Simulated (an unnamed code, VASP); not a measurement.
# ZrS2: VASP beside the unnamed code

Wanted: the spread between two codes on one cell, functional and k mesh. The cell is taken from a series of runs on this material, whose earlier steps may have relaxed, scaled, displaced or heated it; both programs get it as it stands.

Method: plane waves, with VASP 6.6.1 beside it; PBEsol, in the unnamed code.

**1. The starting structure**

It takes space group P-3m1 (No. 164, trigonal). The conventional cell has a = 3.661 Å, b = 3.661 Å, c = 5.827 Å, α = 90.00°, β = 90.00°, γ = 120.00°. Nearest to Zr lie 6 S at 2.56 Å. S has 3 Zr at 2.56 Å nearest. Farther neighbours and most contacts between anions are not listed.

Structure file:

```xyz
3
Lattice="3.6615 0.0000 0.0000 -1.8307 3.1710 0.0000 0.0000 0.0000 5.8270" Properties=species:S:1:pos:R:3 pbc="T T T"
Zr    0.0000    0.0000    0.0000
S     1.8307    1.0570    4.3913
S     0.0000    2.1140    1.4357
```

**2. VASP: zone-centre phonons, PBEsol**

Second derivatives magnify differences that forces hide, and they need a tight electronic threshold.

Lines of VASP's logs that name or quote its potential files are left out.

The input, INCAR:

```
SYSTEM = ZrS2
PREC = Accurate
ENCUT = 500
EDIFF = 1E-08
NELM = 120
ISMEAR = 0
SIGMA = 0.01
LREAL = .FALSE.
ALGO = Normal
GGA = PS
NBANDS = 18
LASPH = .TRUE.
LORBIT = 11
LWAVE = .FALSE.
LCHARG = .FALSE.
ISIF = 2
IBRION = 8
GGA_COMPAT = .FALSE.
EFERMI = MIDGAP
KPAR = 2
```

The input, POSCAR:

```
ZrS2
1.0
    3.6614999908      0.0000000000      0.0000000000
   -1.8307499954      3.1709520080      0.0000000000
    0.0000000000      0.0000000000      5.8270000000
Zr S
1 2
Direct
    0.0000000000      0.0000000000      0.0000000000
    0.6666666667      0.3333333333      0.7536085891
    0.3333333333      0.6666666667      0.2463914109
```

The input, KPOINTS:

```
Automatic mesh
0
Gamma
9 9 4
0 0 0
```

Potentials, in the order of the species: Zr_sv and S (PBE family, release 64).

The run is started by

```
> mpirun -np 2 vasp_std
```

Numbers of over 12 decimals in the logs are rounded to 6 here.

Log:

```text
[banner, memory and clock lines left out]
running    2 mpi-ranks, on    1 nodes
 distrk:  each k-point on    1 cores,    2 groups
 distr:  one band on    1 cores,    1 groups

 POSCAR found type information on POSCAR ZrS
 POSCAR found :  2 types and       3 ions
|                                                                             |
|               ----> ADVICE to this user running VASP <----                  |
|                                                                             |
|     You enforced a specific xc type in the INCAR file but a different       |
|     [... a line on the potential file left out ...]
|     I HOPE YOU KNOW WHAT YOU ARE DOING!                                     |
|                                                                             |

 LDA part: xc-table for (Slater+PW92), standard interpolation
 POSCAR, INCAR and KPOINTS ok, starting setup
 FFT: planning ... GRIDC
 FFT: planning ... GRID_SOFT
 FFT: planning ... GRID
 WAVECAR not read
 entering main loop
       N       E                     dE             d eps       ncg     rms          rms(c)
DAV:   1     0.162707366346E+03    0.16271E+03   -0.11737E+04  1548   0.119E+03
DAV:   2    -0.147449533267E+02   -0.17745E+03   -0.17388E+03  2004   0.283E+02
DAV:   3    -0.242988957951E+02   -0.95539E+01   -0.95049E+01  2518   0.604E+01
DAV:   4    -0.245431445659E+02   -0.24425E+00   -0.24405E+00  2224   0.861E+00
DAV:   5    -0.245509306651E+02   -0.77861E-02   -0.77837E-02  2350   0.125E+00    0.167E+01
DAV:   6    -0.226313841244E+02    0.19195E+01   -0.59958E+00  1774   0.142E+01    0.785E+00
DAV:   7    -0.225560622236E+02    0.75322E-01   -0.57109E-01  2302   0.422E+00    0.355E+00
DAV:   8    -0.225542806170E+02    0.17816E-02   -0.76597E-02  1976   0.171E+00    0.690E-01
DAV:   9    -0.225537616803E+02    0.51894E-03   -0.93045E-03  1924   0.630E-01    0.461E-01
DAV:  10    -0.225539336192E+02   -0.17194E-03   -0.22636E-03  2026   0.342E-01    0.235E-01
DAV:  11    -0.225538409500E+02    0.92669E-04   -0.31409E-04  1868   0.120E-01    0.475E-02
DAV:  12    -0.225538568377E+02   -0.15888E-04   -0.72753E-05  1848   0.498E-02    0.357E-02
DAV:  13    -0.225538535905E+02    0.32472E-05   -0.76502E-06  1954   0.148E-02    0.116E-02
DAV:  14    -0.225538535271E+02    0.63314E-07   -0.80118E-07  2124   0.463E-03    0.215E-03
DAV:  15    -0.225538535862E+02   -0.59068E-07   -0.18260E-07  1958   0.248E-03    0.168E-03
DAV:  16    -0.225538536022E+02   -0.15981E-07   -0.15282E-08  1498   0.949E-04    0.385E-04
DAV:  17    -0.225538535959E+02    0.63055E-08   -0.23125E-09  1018   0.290E-04
   1 F= -.22553854E+02 E0= -.22553854E+02  d E =0.000000E+00
 Linear response reoptimize wavefunctions to high precision
DAV:   1    -0.225538536003E+02   -0.44402E-08   -0.94782E-10  1136   0.178E-04
DAV:   2    -0.225538536003E+02   -0.45475E-12   -0.15651E-10   960   0.754E-05
 Linear response DOF=           4
 Linear response progress:
  Degree of freedom:   1/  4
       N       E                     dE             d eps       ncg     rms          rms(c)
RMM:   1    -0.725340529547E+00   -0.72534E+00    0.29408E+00  3887   0.145E+01
RMM:   2    -0.672635542581E+00    0.52705E-01   -0.18363E-01  5412   0.269E+00    0.229E-01
RMM:   3    -0.674750194930E+00   -0.21147E-02   -0.37000E-02  6519   0.819E-01    0.964E-02
RMM:   4    -0.677126529355E+00   -0.23763E-02   -0.95249E-03  8007   0.304E-01    0.562E-02
RMM:   5    -0.677400923265E+00   -0.27439E-03   -0.47115E-04  8139   0.922E-02    0.235E-02
RMM:   6    -0.677350179289E+00    0.50744E-04   -0.11235E-04  8188   0.465E-02    0.349E-03
RMM:   7    -0.677326161424E+00    0.24018E-04   -0.39132E-05  8536   0.239E-02    0.193E-03
RMM:   8    -0.677334683983E+00   -0.85226E-05   -0.16595E-05  8827   0.142E-02    0.113E-03
RMM:   9    -0.677344219607E+00   -0.95356E-05   -0.13148E-05  8704   0.940E-03    0.197E-04
RMM:  10    -0.677344822623E+00   -0.60302E-06   -0.90879E-06  9073   0.673E-03    0.181E-04
RMM:  11    -0.677345092945E+00   -0.27032E-06   -0.72067E-06  9199   0.520E-03    0.278E-04
RMM:  12    -0.677345118794E+00   -0.25849E-07   -0.55115E-06  9048   0.418E-03    0.317E-04
RMM:  13    -0.677345256594E+00   -0.13780E-06   -0.46252E-06  8845   0.351E-03    0.440E-04
RMM:  14    -0.677345568802E+00   -0.31221E-06   -0.40573E-06  8931   0.299E-03    0.506E-04
RMM:  15    -0.677345754290E+00   -0.18549E-06   -0.34292E-06  9054   0.257E-03    0.571E-04
RMM:  16    -0.677345820267E+00   -0.65977E-07   -0.31852E-06  8819   0.222E-03    0.588E-04
RMM:  17    -0.677346150962E+00   -0.33070E-06   -0.26180E-06  8144   0.197E-03    0.606E-04
 first order change of Fermi-energy   0.10530E-03
 force on displaced ion       1 direction 1 :  -3.554   0.000   0.000
 Linear response progress:
  Degree of freedom:   2/  4
       N       E                     dE             d eps       ncg     rms          rms(c)
RMM:   1    -0.806086278035E+00   -0.80609E+00    0.30391E+00  1757   0.147E+01
RMM:   2    -0.757711023398E+00    0.48375E-01   -0.16860E-01  2468   0.250E+00    0.243E-01
RMM:   3    -0.760189682163E+00   -0.24787E-02   -0.42042E-02  3042   0.774E-01    0.111E-01
RMM:   4    -0.763448523591E+00   -0.32588E-02   -0.12848E-02  3533   0.290E-01    0.887E-02
RMM:   5    -0.763752049617E+00   -0.30353E-03   -0.21439E-04  3570   0.661E-02    0.495E-02
RMM:   6    -0.763821448809E+00   -0.69399E-04   -0.66905E-05  3292   0.416E-02    0.632E-03
RMM:   7    -0.763804041819E+00    0.17407E-04   -0.19572E-05  3802   0.172E-02    0.255E-03
RMM:   8    -0.763792533937E+00    0.11508E-04   -0.12658E-05  3936   0.973E-03    0.143E-03
RMM:   9    -0.763799233483E+00   -0.66995E-05   -0.66365E-06  3768   0.533E-03    0.461E-04
RMM:  10    -0.763797751176E+00    0.14823E-05    0.15883E-05  3980   0.333E-03    0.233E-04
RMM:  11    -0.763796571388E+00    0.11798E-05   -0.11818E-06  4026   0.234E-03    0.862E-05
RMM:  12    -0.763795443613E+00    0.11278E-05    0.12483E-06  3991   0.173E-03    0.627E-05
RMM:  13    -0.763794835558E+00    0.60805E-06    0.17245E-06  4016   0.136E-03    0.380E-05
RMM:  14    -0.763793549458E+00    0.12861E-05    0.20427E-06  3814   0.113E-03    0.505E-05
RMM:  15    -0.763794583322E+00   -0.10339E-05    0.18018E-06  3758   0.956E-04    0.640E-05
RMM:  16    -0.763793879273E+00    0.70405E-06    0.83183E-07  3790   0.806E-04    0.363E-05
RMM:  17    -0.763793982865E+00   -0.10359E-06    0.96573E-07  4003   0.681E-04    0.644E-05
RMM:  18    -0.763794079085E+00   -0.96220E-07    0.14172E-07  3949   0.589E-04    0.908E-05
RMM:  19    -0.763794046307E+00    0.32778E-07    0.13726E-07  3913   0.514E-04    0.105E-04
RMM:  20    -0.763794133332E+00   -0.87026E-07   -0.89427E-08  3821   0.455E-04    0.125E-04
RMM:  21    -0.763794096591E+00    0.36741E-07   -0.30821E-07  3853   0.403E-04    0.133E-04
RMM:  22    -0.763794072325E+00    0.24267E-07   -0.39777E-07  3816   0.359E-04    0.140E-04
RMM:  23    -0.763793978312E+00    0.94013E-07   -0.36355E-07  3683   0.324E-04    0.142E-04
 first order change of Fermi-energy  -0.35358E-04
 force on displaced ion       1 direction 3 :   0.000  -0.000 -13.891
 Linear response progress:
  Degree of freedom:   3/  4
       N       E                     dE             d eps       ncg     rms          rms(c)
RMM:   1    -0.117030158894E+00   -0.11703E+00   -0.12467E-01 15202   0.176E+00
RMM:   2    -0.104069649433E+00    0.12961E-01   -0.10787E-02 11693   0.527E-01    0.131E-01
RMM:   3    -0.104591761065E+00   -0.52211E-03   -0.11109E-03 12276   0.171E-01    0.651E-02
RMM:   4    -0.105146062848E+00   -0.55430E-03   -0.45731E-04 12387   0.931E-02    0.187E-02
RMM:   5    -0.105169270276E+00   -0.23207E-04   -0.12488E-04 14124   0.374E-02    0.125E-02
RMM:   6    -0.105179053267E+00   -0.97830E-05   -0.20348E-05 14203   0.152E-02    0.413E-03
RMM:   7    -0.105189984892E+00   -0.10932E-04   -0.13996E-05 14410   0.668E-03    0.222E-03
RMM:   8    -0.105197920195E+00   -0.79353E-05   -0.80632E-06 14952   0.345E-03    0.515E-04
RMM:   9    -0.105194963508E+00    0.29567E-05   -0.14549E-06 15163   0.154E-03    0.284E-04
RMM:  10    -0.105196200574E+00   -0.12371E-05   -0.73513E-06 15246   0.808E-04    0.108E-04
RMM:  11    -0.105196518579E+00   -0.31800E-06   -0.25941E-07 15705   0.408E-04    0.488E-05
RMM:  12    -0.105196572595E+00   -0.54016E-07   -0.16184E-06 15385   0.203E-04    0.977E-06
RMM:  13    -0.105196604562E+00   -0.31967E-07   -0.37182E-07 15835   0.109E-04    0.774E-06
RMM:  14    -0.105196653016E+00   -0.48454E-07   -0.46650E-07 15282   0.650E-05    0.365E-06
RMM:  15    -0.105196655010E+00   -0.19941E-08   -0.11249E-07 15469   0.432E-05    0.338E-06
RMM:  16    -0.105196666960E+00   -0.11950E-07   -0.14948E-07 14828   0.327E-05    0.689E-07
RMM:  17    -0.105196665832E+00    0.11284E-08   -0.49087E-08 14602   0.269E-05    0.617E-07
 first order change of Fermi-energy  -0.38207E-04
 force on displaced ion       2 direction 1 :  -4.562  -0.001  -0.001
 Linear response progress:
  Degree of freedom:   4/  4
       N       E                     dE             d eps       ncg     rms          rms(c)
RMM:   1    -0.136178953685E+00   -0.13618E+00   -0.11166E-01  3894   0.173E+00
RMM:   2    -0.122977542954E+00    0.13201E-01   -0.10501E-02  2950   0.506E-01    0.223E-01
RMM:   3    -0.123261652790E+00   -0.28411E-03   -0.12195E-03  3012   0.172E-01    0.132E-01
RMM:   4    -0.123498381450E+00   -0.23673E-03   -0.26485E-04  3257   0.670E-02    0.577E-02
RMM:   5    -0.123639621796E+00   -0.14124E-03   -0.75439E-05  3412   0.351E-02    0.128E-02
RMM:   6    -0.123612504680E+00    0.27117E-04   -0.19092E-05  3540   0.155E-02    0.609E-03
RMM:   7    -0.123605533270E+00    0.69714E-05   -0.62739E-06  3576   0.750E-03    0.254E-03
RMM:   8    -0.123608284049E+00   -0.27508E-05   -0.14749E-05  3688   0.357E-03    0.874E-04
RMM:   9    -0.123610092029E+00   -0.18080E-05   -0.37076E-06  3724   0.169E-03    0.344E-04
RMM:  10    -0.123611408795E+00   -0.13168E-05    0.46402E-07  3647   0.967E-04    0.193E-04
RMM:  11    -0.123610770094E+00    0.63870E-06   -0.10494E-07  3808   0.500E-04    0.604E-05
RMM:  12    -0.123610873391E+00   -0.10330E-06   -0.17094E-06  3770   0.248E-04    0.332E-05
RMM:  13    -0.123610877243E+00   -0.38529E-08   -0.20925E-07  3918   0.134E-04    0.148E-05
RMM:  14    -0.123610895848E+00   -0.18605E-07   -0.40885E-07  3633   0.741E-05    0.779E-06
RMM:  15    -0.123610910276E+00   -0.14428E-07   -0.18324E-07  3890   0.511E-05    0.475E-06
RMM:  16    -0.123610916629E+00   -0.63531E-08   -0.22400E-07  3669   0.384E-05    0.132E-06
RMM:  17    -0.123610918891E+00   -0.22615E-08   -0.12384E-07  3713   0.325E-05    0.112E-06
RMM:  18    -0.123610919876E+00   -0.98506E-09   -0.13532E-07  3367   0.298E-05    0.621E-07
RMM:  19    -0.123610919784E+00    0.91761E-10   -0.13582E-07  3329   0.287E-05    0.373E-07
RMM:  20    -0.123610919822E+00   -0.38025E-10   -0.14226E-07  2757   0.280E-05    0.247E-07
RMM:  21    -0.123610919762E+00    0.59692E-10   -0.10463E-07  2707   0.278E-05    0.200E-07
RMM:  22    -0.123610919851E+00   -0.89141E-10   -0.13073E-07  2639   0.276E-05    0.604E-08
 first order change of Fermi-energy   0.71766E-01
 force on displaced ion       2 direction 3 :  -0.000   0.000  -9.098
 Linear response finished
```

From OUTCAR (step 2):

```text
ion  position               nearest neighbor table
   1  0.000  0.000  0.000-   2 2.56   3 2.56   2 2.56   3 2.56   2 2.56   3 2.56
   2  0.667  0.333  0.754-   1 2.56   1 2.56   1 2.56
   3  0.333  0.667  0.246-   1 2.56   1 2.56   1 2.56

  LATTYP: Found a hexagonal cell.
 ALAT       =     3.6614999908
 C/A-ratio  =     1.5914242837

 Subroutine GETGRP returns: Found 12 space group operations
 (whereof 12 operations were pure point group operations)

The static configuration has the point symmetry D_3d.

 Found     43 irreducible k-points:

   k-points           NKPTS =     43   k-points in BZ     NKDIM =     43   number of bands    NBANDS=     18

   dimension x,y,z NGX =    28 NGY =   28 NGZ =   42
   dimension x,y,z NGXF=    56 NGYF=   56 NGZF=   84

   ENCUT  =  500.0 eV  36.75 Ry    6.06 a.u.   6.68  6.68 10.62*2*pi/ulx,y,z

   NELECT =      24.0000    total number of electrons

 k-points in reciprocal lattice and weights: Automatic mesh
   0.00000000  0.00000000  0.00000000       0.003
   0.11111111  0.00000000  0.00000000       0.019
   0.22222222  0.00000000  0.00000000       0.019
   0.33333333  0.00000000  0.00000000       0.019
   0.44444444  0.00000000  0.00000000       0.019
   0.11111111  0.11111111  0.00000000       0.019
   0.22222222  0.11111111  0.00000000       0.037
   0.33333333  0.11111111  0.00000000       0.037
   0.44444444  0.11111111  0.00000000       0.019
[...]
0.33333333  0.22222222  0.50000000       0.037
   0.33333333  0.33333333  0.50000000       0.006

 average (electrostatic) potential at core
       1 -78.9508       2 -85.8513       3 -85.8513

  Total       -0.5654427     -0.5654427      0.1072176     -0.0000000      0.0000000     -0.0000000
  in kB      -13.3907665    -13.3907665      2.5391179     -0.0000000      0.0000000     -0.0000000
  external PRESSURE =      -8.0808051 kB  Pullay stress =       0.0000000 kB

  energy-cutoff  :      500.00
  volume of cell :       67.65
      direct lattice vectors                 reciprocal lattice vectors
     3.661499991  0.000000000  0.000000000     0.273112113  0.157681352  0.000000000
    -1.830749995  3.170952008  0.000000000     0.000000000  0.315362704  0.000000000
     0.000000000  0.000000000  5.827000000     0.000000000  0.000000000  0.171614896

 POSITION                                       TOTAL-FORCE (eV/Angst)
 -----------------------------------------------------------------------------------
      0.00000      0.00000      0.00000         0.000000      0.000000      0.000000
      1.83075      1.05698      4.39128         0.000000      0.000000     -0.018230
     -0.00000      2.11397      1.43572        -0.000000     -0.000000      0.018230
 -----------------------------------------------------------------------------------
    total drift:                                0.000000     -0.000000      0.000000

 Eigenvectors and eigenvalues of the dynamical matrix
 ----------------------------------------------------

   1 f  =    9.493430 THz    59.648978 2PiTHz  316.666731 cm-1    39.261653 meV
             X         Y         Z           dx          dy          dz
      0.000000  0.000000  0.000000    -0.000000    0.000000   -0.642606
      1.830750  1.056984  4.391277    -0.000000    0.000000    0.541783
     -0.000000  2.113968  1.435723     0.000000   -0.000000    0.541783

   2 f  =    9.261811 THz    58.193675 2PiTHz  308.940763 cm-1    38.303756 meV
             X         Y         Z           dx          dy          dz
      0.000000  0.000000  0.000000    -0.000000    0.000000   -0.000000
      1.830750  1.056984  4.391277    -0.000000    0.000000    0.707107
     -0.000000  2.113968  1.435723     0.000000   -0.000000   -0.707107

   3 f  =    7.512942 THz    47.205206 2PiTHz  250.604768 cm-1    31.071017 meV
             X         Y         Z           dx          dy          dz
      0.000000  0.000000  0.000000     0.000000   -0.000000    0.000000
      1.830750  1.056984  4.391277     0.000049   -0.707107    0.000000
     -0.000000  2.113968  1.435723    -0.000049    0.707107    0.000000

   4 f  =    7.512942 THz    47.205206 2PiTHz  250.604768 cm-1    31.071017 meV
             X         Y         Z           dx          dy          dz
      0.000000  0.000000  0.000000     0.000000   -0.000000   -0.000000
      1.830750  1.056984  4.391277     0.707107    0.000049    0.000000
     -0.000000  2.113968  1.435723    -0.707107   -0.000049   -0.000000

   5 f  =    4.756542 THz    29.886238 2PiTHz  158.661179 cm-1    19.671470 meV
             X         Y         Z           dx          dy          dz
      0.000000  0.000000  0.000000     0.000085   -0.648752    0.000000
      1.830750  1.056984  4.391277    -0.000070    0.538108    0.000000
     -0.000000  2.113968  1.435723    -0.000070    0.538108    0.000000

   6 f  =    4.756542 THz    29.886238 2PiTHz  158.661179 cm-1    19.671470 meV
             X         Y         Z           dx          dy          dz
      0.000000  0.000000  0.000000    -0.648752   -0.000085    0.000000
      1.830750  1.056984  4.391277     0.538108    0.000070   -0.000000
     -0.000000  2.113968  1.435723     0.538108    0.000070    0.000000

   7 f/i=    0.001310 THz     0.008230 2PiTHz    0.043692 cm-1     0.005417 meV
             X         Y         Z           dx          dy          dz
      0.000000  0.000000  0.000000    -0.000000   -0.000000   -0.766197
      1.830750  1.056984  4.391277    -0.000000   -0.000000   -0.454391
     -0.000000  2.113968  1.435723    -0.000000   -0.000000   -0.454391

   8 f/i=    0.038939 THz     0.244660 2PiTHz    1.298862 cm-1     0.161038 meV
             X         Y         Z           dx          dy          dz
      0.000000  0.000000  0.000000    -0.725093    0.231001    0.000000
      1.830750  1.056984  4.391277    -0.437092    0.139249    0.000000
     -0.000000  2.113968  1.435723    -0.437092    0.139249    0.000000

   9 f/i=    0.038939 THz     0.244660 2PiTHz    1.298862 cm-1     0.161038 meV
             X         Y         Z           dx          dy          dz
      0.000000  0.000000  0.000000    -0.231001   -0.725093    0.000000
      1.830750  1.056984  4.391277    -0.139249   -0.437092    0.000000
     -0.000000  2.113968  1.435723    -0.139249   -0.437092    0.000000

 ELASTIC MODULI CONTR FROM IONIC RELAXATION (kBar)
 Direction    XX          YY          ZZ          XY          YZ          ZX
 --------------------------------------------------------------------------------
 XX        -498.2145   -329.4648   -629.6069      0.0000    250.9655     -0.0000
 YY        -329.4648   -498.2145   -629.6069      0.0000   -250.9655     -0.0000
 ZZ        -629.6069   -629.6069   -957.8705      0.0000     -0.0000     -0.0000
 XY           0.0000      0.0000      0.0000    -84.3748      0.0000    225.8409
 YZ         250.9655   -250.9655     -0.0000      0.0000   -746.4747     -0.0000
 ZX          -0.0000     -0.0000     -0.0000    225.8409     -0.0000   -604.4945
 --------------------------------------------------------------------------------
```

[end of part 1 of 2]

[Lines on the potential files, build, host, timing and source positions are cut from VASP's logs without a mark.]

[Logs are printed without paths, hosts, clocks, repeated set-up lines and the standing remarks that a program may print on its own settings, such as how far it seeks lower states.]

[Hosts, paths, dates, database ids (printed as entryN), source tags and the programs' standing remarks are cut or masked in the printed files.]

[VASP runs that did not converge can be left out without a line of their own.]
